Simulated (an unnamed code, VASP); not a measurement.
# Ti3Si (P4_2/n) in two plane-wave programs

Aim: how closely do two programs agree when they are given the same cell, functional and k mesh? Of the first pair: The structure shown is the start of the unnamed-code relaxation below; VASP solves that cell, so the two are compared at the walk's first step.

Calculated with the unnamed code; plane waves, with VASP 6.6.1 beside it; PBEsol.

**1. The structure**

It takes space group P4_2/n (No. 86, tetragonal). The conventional cell has a = 10.129 Å, b = 10.129 Å, c = 5.068 Å, α = 90.00°, β = 90.00°, γ = 90.00°. Ti has 3 Si at 2.55 to 2.66 Å and 2 Ti at 2.83 to 2.85 Å nearest. Nearest to Ti lie 4 Si at 2.59 to 2.65 Å and 1 Ti at 2.85 Å. Nearest to Ti lie 2 Si at 2.57 to 2.62 Å and 2 Ti at 2.73 to 2.83 Å. Nearest to Si lie 9 Ti at 2.55 to 2.66 Å. Farther neighbours are not listed.

**2. The unnamed code: relaxation, PBEsol**

The unnamed code runs on its PAW soft_1 files.

The two programs are compared at the cell with which this relaxation starts, whose forces are those of its first step.

input.yaml

```yaml
crystal:
  lattice:
    - [10.1294089, 0.0, 0.0]
    - [0.0, 10.1294089, 0.0]
    - [0.0, 0.0, 5.0678363]
  atoms:
    - { symbol: Ti, position: [0.68230208, 0.21743204, 0.99604973] }
    - { symbol: Ti, position: [0.31769792, 0.78256796, 0.99604973] }
    - { symbol: Ti, position: [0.28256796, 0.18230208, 0.49604973] }
    - { symbol: Ti, position: [0.71743204, 0.81769792, 0.49604973] }
    - { symbol: Ti, position: [0.81769792, 0.28256796, 0.50395027] }
    - { symbol: Ti, position: [0.18230208, 0.71743204, 0.50395027] }
    - { symbol: Ti, position: [0.21743204, 0.31769792, 0.00395027] }
    - { symbol: Ti, position: [0.78256796, 0.68230208, 0.00395027] }
    - { symbol: Ti, position: [0.52843158, 0.6415506, 0.71808016] }
    - { symbol: Ti, position: [0.47156842, 0.3584494, 0.71808016] }
    - { symbol: Ti, position: [0.8584494, 0.02843158, 0.21808016] }
    - { symbol: Ti, position: [0.1415506, 0.97156842, 0.21808016] }
    - { symbol: Ti, position: [0.97156842, 0.8584494, 0.78191984] }
    - { symbol: Ti, position: [0.02843158, 0.1415506, 0.78191984] }
    - { symbol: Ti, position: [0.6415506, 0.47156842, 0.28191984] }
    - { symbol: Ti, position: [0.3584494, 0.52843158, 0.28191984] }
    - { symbol: Ti, position: [0.58155847, 0.10747504, 0.4688537] }
    - { symbol: Ti, position: [0.41844153, 0.89252496, 0.4688537] }
    - { symbol: Ti, position: [0.39252496, 0.08155847, 0.9688537] }
    - { symbol: Ti, position: [0.60747504, 0.91844153, 0.9688537] }
    - { symbol: Ti, position: [0.91844153, 0.39252496, 0.0311463] }
    - { symbol: Ti, position: [0.08155847, 0.60747504, 0.0311463] }
    - { symbol: Ti, position: [0.10747504, 0.41844153, 0.5311463] }
    - { symbol: Ti, position: [0.89252496, 0.58155847, 0.5311463] }
    - { symbol: Si, position: [0.54212689, 0.70523314, 0.21180789] }
    - { symbol: Si, position: [0.45787311, 0.29476686, 0.21180789] }
    - { symbol: Si, position: [0.79476686, 0.04212689, 0.71180789] }
    - { symbol: Si, position: [0.20523314, 0.95787311, 0.71180789] }
    - { symbol: Si, position: [0.95787311, 0.79476686, 0.28819211] }
    - { symbol: Si, position: [0.04212689, 0.20523314, 0.28819211] }
    - { symbol: Si, position: [0.70523314, 0.45787311, 0.78819211] }
    - { symbol: Si, position: [0.29476686, 0.54212689, 0.78819211] }
basis:
  ecutwfc: 420
  xc_grid: 2
hamiltonian:
  xc: pbesol
  pseudopotentials: { kind: paw, paw: { folder: soft_1 }, xc_functional: pbe }
kpoints:
  mp_grid: { grid: [4, 4, 8] }
scf:
  occupations: { method: fermi_dirac, width: 0.05 }
  max_iter: 150
output:
  forces: true
  stress: true
relax:
  f_tol: 0.01
  max_steps: 60
  cell: {}
checkpoint:
  write: "../pbesol.run"
  compress: false
  write_wavefunctions: false
  write_every: 100000
```

Started as:

```sh
$ dft run input.yaml --threads 4 --pin off --max-ram 6594MiB --backend cpu --events-out ev --progress --plain --runs-dir out
```

Numbers of over 12 decimals in the logs are rounded to 6 here.

The log of the run:

```text
Engine: dft, aarch64-unknown-linux-gnu
Pseudopotentials: kind: paw
Pseudopotential: Ti, paw, valence charge 12, recommended cutoff 420 eV (normal), soft_1/Ti.paw
Pseudopotential: Si, paw, valence charge 4, recommended cutoff 420 eV (normal), soft_1/Si.paw
Functional definition: PBEsol
  exchange = pbesol_x
  correlation = pbesol_c
Crystal: 32 atoms, lattice volume = 519.985 Å³
Basis set: ecut = 420 eV, 10181 PW (Γ), exchange–correlation on 144×144×72 points (8 copies of the dense FFT grid, shifted against one another)
Bands: 192, of which v1, the nominal top of the filled ones, is band 160 counted from 1 (159 counted from 0)
Symmetry: 8 space group operations
Space group: P42/n (ITA 86), of the structure as read, at distance tolerance 8.0e-5 Å
k-points: 30 of 128
Non-local potential: Ti, projectors of the file, l = 0: 3, l = 1: 2, l = 2: 3, l = 3: 1
Non-local potential: Si, projectors of the file, l = 0: 2, l = 1: 2, l = 2: 1
PAW form: soft (Blöchl's): semilocal exchange-correlation on the pseudo side does not see the compensation charge
PAW frozen core: Ti, regenerated for the run's functional, and the local potential with it (the file was generated under x = pbe(κ = 0.804, μ = 0.219515), c = pbe(β = 0.066725))
PAW frozen core: Si, regenerated for the run's functional, and the local potential with it (the file was generated under x = pbe(κ = 0.804, μ = 0.219515), c = pbe(β = 0.066725))
PAW one-centre angular grid: Ti, 590 points (default); XC on 64 Gauss nodes
PAW one-centre angular grid: Si, 110 points (default); XC on 64 Gauss nodes
Initial density: superposition of atomic densities (chi_scale 0.1, normalization cell, long waves kept (reshape's long-wave potential 0.03 eV rms))
Initial wavefunctions: pseudopotential atomic-orbital guess
Functional: x = pbesol(κ = 0.804, μ = 0.123457), c = pbesol(β = 0.046)
SCF iter   1: F=—  HF=-64369.796649 eV  |F-HF|=—  |Δ(HF+E_count)|=         —  Δρ=6.26e-2  dr2=2.61e1  ethr=3.10e-3  ⟨swp⟩=7.4  Hψ=21709  notcnv=0  defer=3
preconditioner: auto → Kerker (q_TF=auto, 2.516 Å⁻¹)  [metal: Δε(μ)=0.008 eV  Ē_g=3.888 eV  σ=0.050 eV  W_gap=0.04  n_scr=124 (ndim 8)  ℏωp=18.4 eV  f_vac=0.000  D(μ)=29.23/eV (n_scr^D=300)]
SCF iter   2: F=—  HF=-64363.810821 eV  |F-HF|=—  |Δ(HF+E_count)|=    5.99e0  Δρ=2.34e-2  dr2=3.90e0  ethr=3.10e-3  ⟨swp⟩=4.0  Hψ=12834  notcnv=0  defer=164
SCF iter   3: F=—  HF=-64362.791219 eV  |F-HF|=—  |Δ(HF+E_count)|=    1.02e0  Δρ=7.25e-3  dr2=2.71e-1  ethr=1.22e-3  ⟨swp⟩=2.6  Hψ=7992  notcnv=0  defer=163
SCF iter   4: F=—  HF=-64362.730568 eV  |F-HF|=—  |Δ(HF+E_count)|=   6.07e-2  Δρ=1.71e-3  dr2=3.10e-2  ethr=8.46e-5  ⟨swp⟩=3.0  Hψ=8509  notcnv=0  defer=163
SCF iter   5: F=—  HF=-64362.726781 eV  |F-HF|=—  |Δ(HF+E_count)|=   3.79e-3  Δρ=3.87e-4  dr2=1.57e-3  ethr=9.70e-6  ⟨swp⟩=2.0  Hψ=6306  notcnv=0  defer=163
SCF iter   6: F=—  HF=-64362.726469 eV  |F-HF|=—  |Δ(HF+E_count)|=   3.12e-4  Δρ=1.14e-4  dr2=9.97e-5  ethr=4.89e-7  ⟨swp⟩=2.0  Hψ=7412  notcnv=0  defer=163
SCF iter   7: F=—  HF=-64362.726602 eV  |F-HF|=—  |Δ(HF+E_count)|=   1.33e-4  Δρ=4.17e-5  dr2=1.44e-5  ethr=3.11e-8  ⟨swp⟩=2.0  Hψ=7706  notcnv=0  defer=163
SCF iter   8: F=—  HF=-64362.726599 eV  |F-HF|=—  |Δ(HF+E_count)|=   2.57e-6  Δρ=9.47e-6  dr2=5.79e-7  ethr=4.49e-9  ⟨swp⟩=2.1  Hψ=7620  notcnv=0  defer=157
SCF iter   9: F=-64362.726599 eV  HF=-64362.726599 eV  |F-HF|=9.09e-8  |Δ(HF+E_count)|=   6.16e-9  Δρ=2.60e-6  dr2=9.70e-8  ethr=3.13e-11  ⟨swp⟩=4.0  Hψ=17169  notcnv=0
SCF 1 converged in 9 iterations: F = -64362.726599 eV  dr2 = 9.70e-8
  greatest PAW one-centre occupation: 0.999 electrons in one spin orbital (limit 2), on the Ti atom at site 22 (counted from 0), in its partial waves of l = 0
relax step   1: F+E_penalty+E_count = -64362.72659890 eV  Δ(F+E_penalty+E_count) = +0.000e0 eV  max|allowed force component| = 2.247e-2 eV/Å  Δτ_max = 0.0000 Å  P = -3.370 GPa  Ω = 519.985 Å³  (9 SCF iters, dr2 threshold 1.00e-7 eV, accepted)
[...]
relax step   4: F+E_penalty+E_count = -64362.87239245 eV  Δ(F+E_penalty+E_count) = -2.884e-4 eV  max|allowed force component| = 4.824e-3 eV/Å  Δτ_max = 0.0022 Å  P = -0.008 GPa  Ω = 506.839 Å³  energy of the carried Pulay correction = +2.305e-3 eV  (6 SCF iters, dr2 threshold 3.77e-8 eV, accepted)
[...]
relax step   5: F+E_penalty+E_count = -64362.86979415 eV  Δ(F+E_penalty+E_count) = +2.598e-3 eV  max|allowed force component| = 4.756e-3 eV/Å  Δτ_max = 0.0000 Å  P = -0.001 GPa  Ω = 506.839 Å³  stress off target by 2.63e-3 GPa  SCF on the basis re-selected at this cell (its energy is not comparable with the rows above)  (6 SCF iters)
basis re-selected at this cell: Δ(F+E_penalty+E_count) = +2.598e-3 eV, ΔP = +0.007 GPa vs the last step (what re-selecting the basis moved, of the pressure what is left beyond the Pulay correction that the steps carried, after the strain that the cell walked since its last selection, with what the two solves' SCF thresholds leave and, on support functions, any second-order correction that the steps lacked; it is no m [...]
SCF converged after 6 iterations
Free energy (F): -64362.869794 eV
Harris-Foulkes:  -64362.869794 eV  (|F-HF|=7.28e-12)
Internal energy: -64362.576649 eV  (E = F + TS)
E sigma→0 (E₀):  -64362.723221 eV
Entropy (-TS):   -0.293145 eV (-9.161 meV/atom)
Fermi energy:    12.794153 eV
--- Per-component energies (eV) ---
  E_band       = -3602.064756
  E_kinetic    = 7082.704112
  E_local      = -22052.209058  (includes V_loc(G=0)·N_el)
  E_nonlocal   = 1671.106050
  E_hartree    = 8873.662620
  E_xc         = -3230.892383
  E_vxc        = -3884.870823  (∫ρ·V_xc dr)
  E_paw        = -28391.522754  (= ΣΔE_a)
  E_vpaw       = -4166.118692  (= ΣTr[D̂ρ^β])
  E_aug_tail   = -0.001634  (compensation charges beyond the density's cutoff)
  E_ewald      = -28319.021315
  E_core_change = 3.597714  (= ΣΔE_core)
  E_smearing   = -0.293145  (= −TS)
  E_closure    = -0.000000  (closes the sum)
  Σ components = -64362.869794   (vs F -64362.869794, Δ=0.00e0)
--- Forces (eV/Å), atoms counted from 1 ---
  atom   1  Ti     0.00012859    -0.00086582    -0.00070679
  atom   2  Ti    -0.00012859     0.00086582    -0.00070679
  atom   3  Ti     0.00086582     0.00012859    -0.00070679
  atom   4  Ti    -0.00086582    -0.00012859    -0.00070679
  atom   5  Ti    -0.00012859     0.00086582     0.00070679
  atom   6  Ti     0.00012859    -0.00086582     0.00070679
  atom   7  Ti    -0.00086582    -0.00012859     0.00070679
  atom   8  Ti     0.00086582     0.00012859     0.00070679
  atom   9  Ti    -0.00156794    -0.00162927     0.00475599
  atom  10  Ti     0.00156794     0.00162927     0.00475599
  atom  11  Ti     0.00162927    -0.00156794     0.00475599
  atom  12  Ti    -0.00162927     0.00156794     0.00475599
  atom  13  Ti     0.00156794     0.00162927    -0.00475599
  atom  14  Ti    -0.00156794    -0.00162927    -0.00475599
  atom  15  Ti    -0.00162927     0.00156794    -0.00475599
  atom  16  Ti     0.00162927    -0.00156794    -0.00475599
  atom  17  Ti    -0.00115578    -0.00138863    -0.00021203
  atom  18  Ti     0.00115578     0.00138863    -0.00021203
  atom  19  Ti     0.00138863    -0.00115578    -0.00021203
  atom  20  Ti    -0.00138863     0.00115578    -0.00021203
  atom  21  Ti     0.00115578     0.00138863     0.00021203
  atom  22  Ti    -0.00115578    -0.00138863     0.00021203
  atom  23  Ti    -0.00138863     0.00115578     0.00021203
  atom  24  Ti     0.00138863    -0.00115578     0.00021203
  atom  25  Si     0.00070556     0.00152255    -0.00246262
  atom  26  Si    -0.00070556    -0.00152255    -0.00246262
  atom  27  Si    -0.00152255     0.00070556    -0.00246262
  atom  28  Si     0.00152255    -0.00070556    -0.00246262
  atom  29  Si    -0.00070556    -0.00152255     0.00246262
  atom  30  Si     0.00070556     0.00152255     0.00246262
  atom  31  Si     0.00152255    -0.00070556     0.00246262
  atom  32  Si    -0.00152255     0.00070556     0.00246262
  max |Σ_I F_I| component: 4.77e-18 eV/Å
--- Stress (GPa, compression-positive) ---
       -0.002626      -0.000000       0.000000
        0.000000      -0.002626       0.000000
        0.000000       0.000000       0.001524
  P = ⅓ Tr σ = -0.0012 GPa (-0.012 kbar)
--- Relaxed structure (4 steps of the walk, 4 accepted, 1 SCFs on fresh bases) ---
  F+E_penalty+E_count = -64362.86979415 eV   max|allowed force component| = 4.756e-3 eV/Å   (the final SCF, on the basis selected at the relaxed cell)
  cell:  # Å, volume = 506.8391 Å³
    - [10.048835, 0, 0.0]
    - [0, 10.048835, 0.0]
    - [0.0, 0.0, 5.019248]
  atoms:
    - { symbol: Ti, position: [0.682469, 0.217059, 0.996628] }
    - { symbol: Ti, position: [0.317531, 0.782941, 0.996628] }
    - { symbol: Ti, position: [0.282941, 0.182469, 0.496628] }
    - { symbol: Ti, position: [0.717059, 0.817531, 0.496628] }
    - { symbol: Ti, position: [0.817531, 0.282941, 0.503372] }
    - { symbol: Ti, position: [0.182469, 0.717059, 0.503372] }
    - { symbol: Ti, position: [0.217059, 0.317531, 0.00337226] }
    - { symbol: Ti, position: [0.782941, 0.682469, 0.00337226] }
    - { symbol: Ti, position: [0.527853, 0.641670, 0.717411] }
    - { symbol: Ti, position: [0.472147, 0.358330, 0.717411] }
    - { symbol: Ti, position: [0.858330, 0.027853, 0.217411] }
    - { symbol: Ti, position: [0.141670, 0.972147, 0.217411] }
    - { symbol: Ti, position: [0.972147, 0.858330, 0.782589] }
    - { symbol: Ti, position: [0.027853, 0.141670, 0.782589] }
    - { symbol: Ti, position: [0.641670, 0.472147, 0.282589] }
    - { symbol: Ti, position: [0.358330, 0.527853, 0.282589] }
    - { symbol: Ti, position: [0.581254, 0.106863, 0.467538] }
    - { symbol: Ti, position: [0.418746, 0.893137, 0.467538] }
    - { symbol: Ti, position: [0.393137, 0.081254, 0.967538] }
    - { symbol: Ti, position: [0.606863, 0.918746, 0.967538] }
    - { symbol: Ti, position: [0.918746, 0.393137, 0.032462] }
    - { symbol: Ti, position: [0.081254, 0.606863, 0.032462] }
    - { symbol: Ti, position: [0.106863, 0.418746, 0.532462] }
    - { symbol: Ti, position: [0.893137, 0.581254, 0.532462] }
    - { symbol: Si, position: [0.541758, 0.705306, 0.211150] }
    - { symbol: Si, position: [0.458242, 0.294694, 0.211150] }
    - { symbol: Si, position: [0.794694, 0.041758, 0.711150] }
    - { symbol: Si, position: [0.205306, 0.958242, 0.711150] }
    - { symbol: Si, position: [0.958242, 0.794694, 0.288850] }
    - { symbol: Si, position: [0.041758, 0.205306, 0.288850] }
    - { symbol: Si, position: [0.705306, 0.458242, 0.788850] }
    - { symbol: Si, position: [0.294694, 0.541758, 0.788850] }
```

Elapsed: 4.1 min, on 4 threads of Arm Neoverse V2, shared host; peak memory 3.6 GiB.

**3. VASP: single point, PBEsol, start cell, pair 1**

The same cell, functional, mesh and smearing now go to VASP, with its own data sets.

Lines of VASP's logs that name or quote its potential files are left out.

INCAR

```
SYSTEM = Ti3Si
PREC = Accurate
ENCUT = 400
EDIFF = 1E-06
NELM = 120
ISMEAR = -1
SIGMA = 0.05
LREAL = Auto
ALGO = Normal
GGA = PS
NBANDS = 188
LASPH = .TRUE.
LORBIT = 11
LWAVE = .FALSE.
LCHARG = .FALSE.
ISIF = 2
GGA_COMPAT = .FALSE.
KPAR = 4
```

POSCAR

```
Ti3Si
1.0
   10.1294090000      0.0000000000      0.0000000000
    0.0000000000     10.1294090000      0.0000000000
    0.0000000000      0.0000000000      5.0678360000
Ti Si
24 8
Direct
    0.6823021214      0.2174320339      0.9960497932
    0.3176979773      0.7825679662      0.9960497932
    0.2825680156      0.1823020722      0.4960497932
    0.7174320832      0.8176979280      0.4960497932
    0.8176979773      0.2825679663      0.5039502068
    0.1823021215      0.7174320338      0.5039502068
    0.2174320832      0.3176979280      0.0039502068
    0.7825680156      0.6823020721      0.0039502068
    0.5284316440      0.6415505831      0.7180801628
    0.4715684548      0.3584494170      0.7180801628
    0.8584494663      0.0284315947      0.2180801628
    0.1415506324      0.9715684054      0.2180801628
    0.9715684548      0.8584494170      0.7819198372
    0.0284316440      0.1415505831      0.7819198372
    0.6415506324      0.4715684054      0.2819198371
    0.3584494663      0.5284315946      0.2819198371
    0.5815585342      0.1074750511      0.4688537672
    0.4184415646      0.8925249490      0.4688537672
    0.3925249983      0.0815584848      0.9688537672
    0.6074751005      0.9184415152      0.9688537672
    0.9184415646      0.3925249490      0.0311462328
    0.0815585342      0.6074750512      0.0311462328
    0.1074751005      0.4184415152      0.5311462328
    0.8925249982      0.5815584848      0.5311462328
    0.5421269395      0.7052331238      0.2118079098
    0.4578731592      0.2947668764      0.2118079098
    0.7947669257      0.0421268902      0.7118079098
    0.2052331731      0.9578731099      0.7118079098
    0.9578731592      0.7947668764      0.2881920902
    0.0421269395      0.2052331238      0.2881920902
    0.7052331731      0.4578731099      0.7881920902
    0.2947669257      0.5421268902      0.7881920902
```

KPOINTS

```
Automatic mesh
0
Gamma
4 4 8
0 0 0
```

PAW data sets: Ti_sv and Si (PBE family, release 64).

Started as:

```sh
$ mpirun -np 4 vasp_std
```

The log of the run:

```text
[banner, memory and clock lines left out]
running    4 mpi-ranks, on    1 nodes
[...]
|                                                                             |
|               ----> ADVICE to this user running VASP <----                  |
|                                                                             |
|     You enforced a specific xc type in the INCAR file but a different       |
|     [... a line on the potential file left out ...]
|     I HOPE YOU KNOW WHAT YOU ARE DOING!                                     |
|                                                                             |

 LDA part: xc-table for (Slater+PW92), standard interpolation
 POSCAR, INCAR and KPOINTS ok, starting setup
[...]
entering main loop
       N       E                     dE             d eps       ncg     rms          rms(c)
DAV:   1     0.429950649413E+04    0.42995E+04   -0.13262E+05 11400   0.174E+03
DAV:   2     0.388940712432E+03   -0.39106E+04   -0.38289E+04 11280   0.597E+02
DAV:   3    -0.201138825932E+03   -0.59008E+03   -0.56777E+03 16696   0.203E+02
DAV:   4    -0.297554696689E+03   -0.96416E+02   -0.94470E+02 16176   0.684E+01
[...]
DAV:  17    -0.263062326606E+03   -0.25582E-05   -0.17600E-05 14592   0.240E-02    0.815E-03
DAV:  18    -0.263062325598E+03    0.10079E-05   -0.50762E-06 10696   0.897E-03    0.167E-03
DAV:  19    -0.263062325669E+03   -0.70693E-07   -0.87426E-07  7320   0.413E-03
   1 F= -.26306233E+03 E0= -.26291160E+03  d E =-.301455E+00
```

Parts of OUTCAR (step 3):

```text
  Total      -12.0113488    -12.0113488    -13.0241572      0.0000002      0.0000000      0.0000000
  in kB      -37.0093616    -37.0093616    -40.1300265      0.0000007      0.0000000      0.0000000
  external PRESSURE =     -38.0495832 kB  Pullay stress =       0.0000000 kB

 POSITION                                       TOTAL-FORCE (eV/Angst)
 -----------------------------------------------------------------------------------
      6.91132      2.20246      5.04782        -0.012182     -0.018927      0.020096
      3.21809      7.92695      5.04782         0.012182      0.018927      0.020096
      2.86225      1.84661      2.51390         0.018927     -0.012182      0.020096
      7.26716      8.28280      2.51390        -0.018927      0.012182      0.020096
      8.28280      2.86225      2.55394         0.012182      0.018927     -0.020096
      1.84661      7.26716      2.55394        -0.012182     -0.018927     -0.020096
      2.20246      3.21809      0.02002        -0.018927      0.012182     -0.020096
      7.92695      6.91132      0.02002         0.018927     -0.012182     -0.020096
      5.35270      6.49853      3.63911        -0.012617     -0.006472     -0.003389
      4.77671      3.63088      3.63911         0.012617      0.006472     -0.003389
      8.69559      0.28800      1.10519         0.006472     -0.012617     -0.003389
      1.43382      9.84141      1.10519        -0.006472      0.012617     -0.003389
      9.84141      8.69559      3.96264         0.012617      0.006472      0.003389
      0.28800      1.43382      3.96264        -0.012617     -0.006472      0.003389
[...]
-----------------------------------------------------------------------------------
    total drift:                               -0.016329     -0.000652      0.000001

  FREE ENERGIE OF THE ION-ELECTRON SYSTEM (eV)
  ---------------------------------------------------
  free  energy   TOTEN  =      -263.0623256690 eV

  energy  without entropy=     -262.7608706532  energy(sigma->0) =     -262.91159816

[... 3 further parts left out ...]
[key lines of the parts left out:]
E-fermi :   8.3467
```

The run ends at a pressure of -3.80 GPa, with forces up to 0.030 eV/Å.

**4. Side by side**

Known differences besides the potentials themselves: the cutoff is 420 eV in the unnamed code and 400 eV in VASP (PREC = Accurate, projectors in real space); the unnamed code makes its cores anew for this functional, VASP keeps those of its PBE data sets. Total energies have different zeros and are not compared.

The largest component of a force difference here is 5 meV/Å.

**5. The unnamed code: relaxation, PBEsol**

This run makes the geometry at which the two programs are then compared. The cell compared in this pair holds 506.84 Å³, against 519.98 Å³ for the pair before.

The structure compared here is the end of the unnamed-code relaxation.

This is the run of step 2 again, met here at its other cell.

[end of part 1 of 2]

[Lines on the potential files, build, host, timing and source positions are cut from VASP's logs without a mark.]

[Logs are printed without paths, hosts, clocks, repeated set-up lines and the standing remarks that a program may print on its own settings, such as how far it seeks lower states.]

[Hosts, paths, dates, database ids (printed as entryN), source tags and the programs' standing remarks are cut or masked in the printed files.]

[VASP runs that did not converge can be left out without a line of their own.]
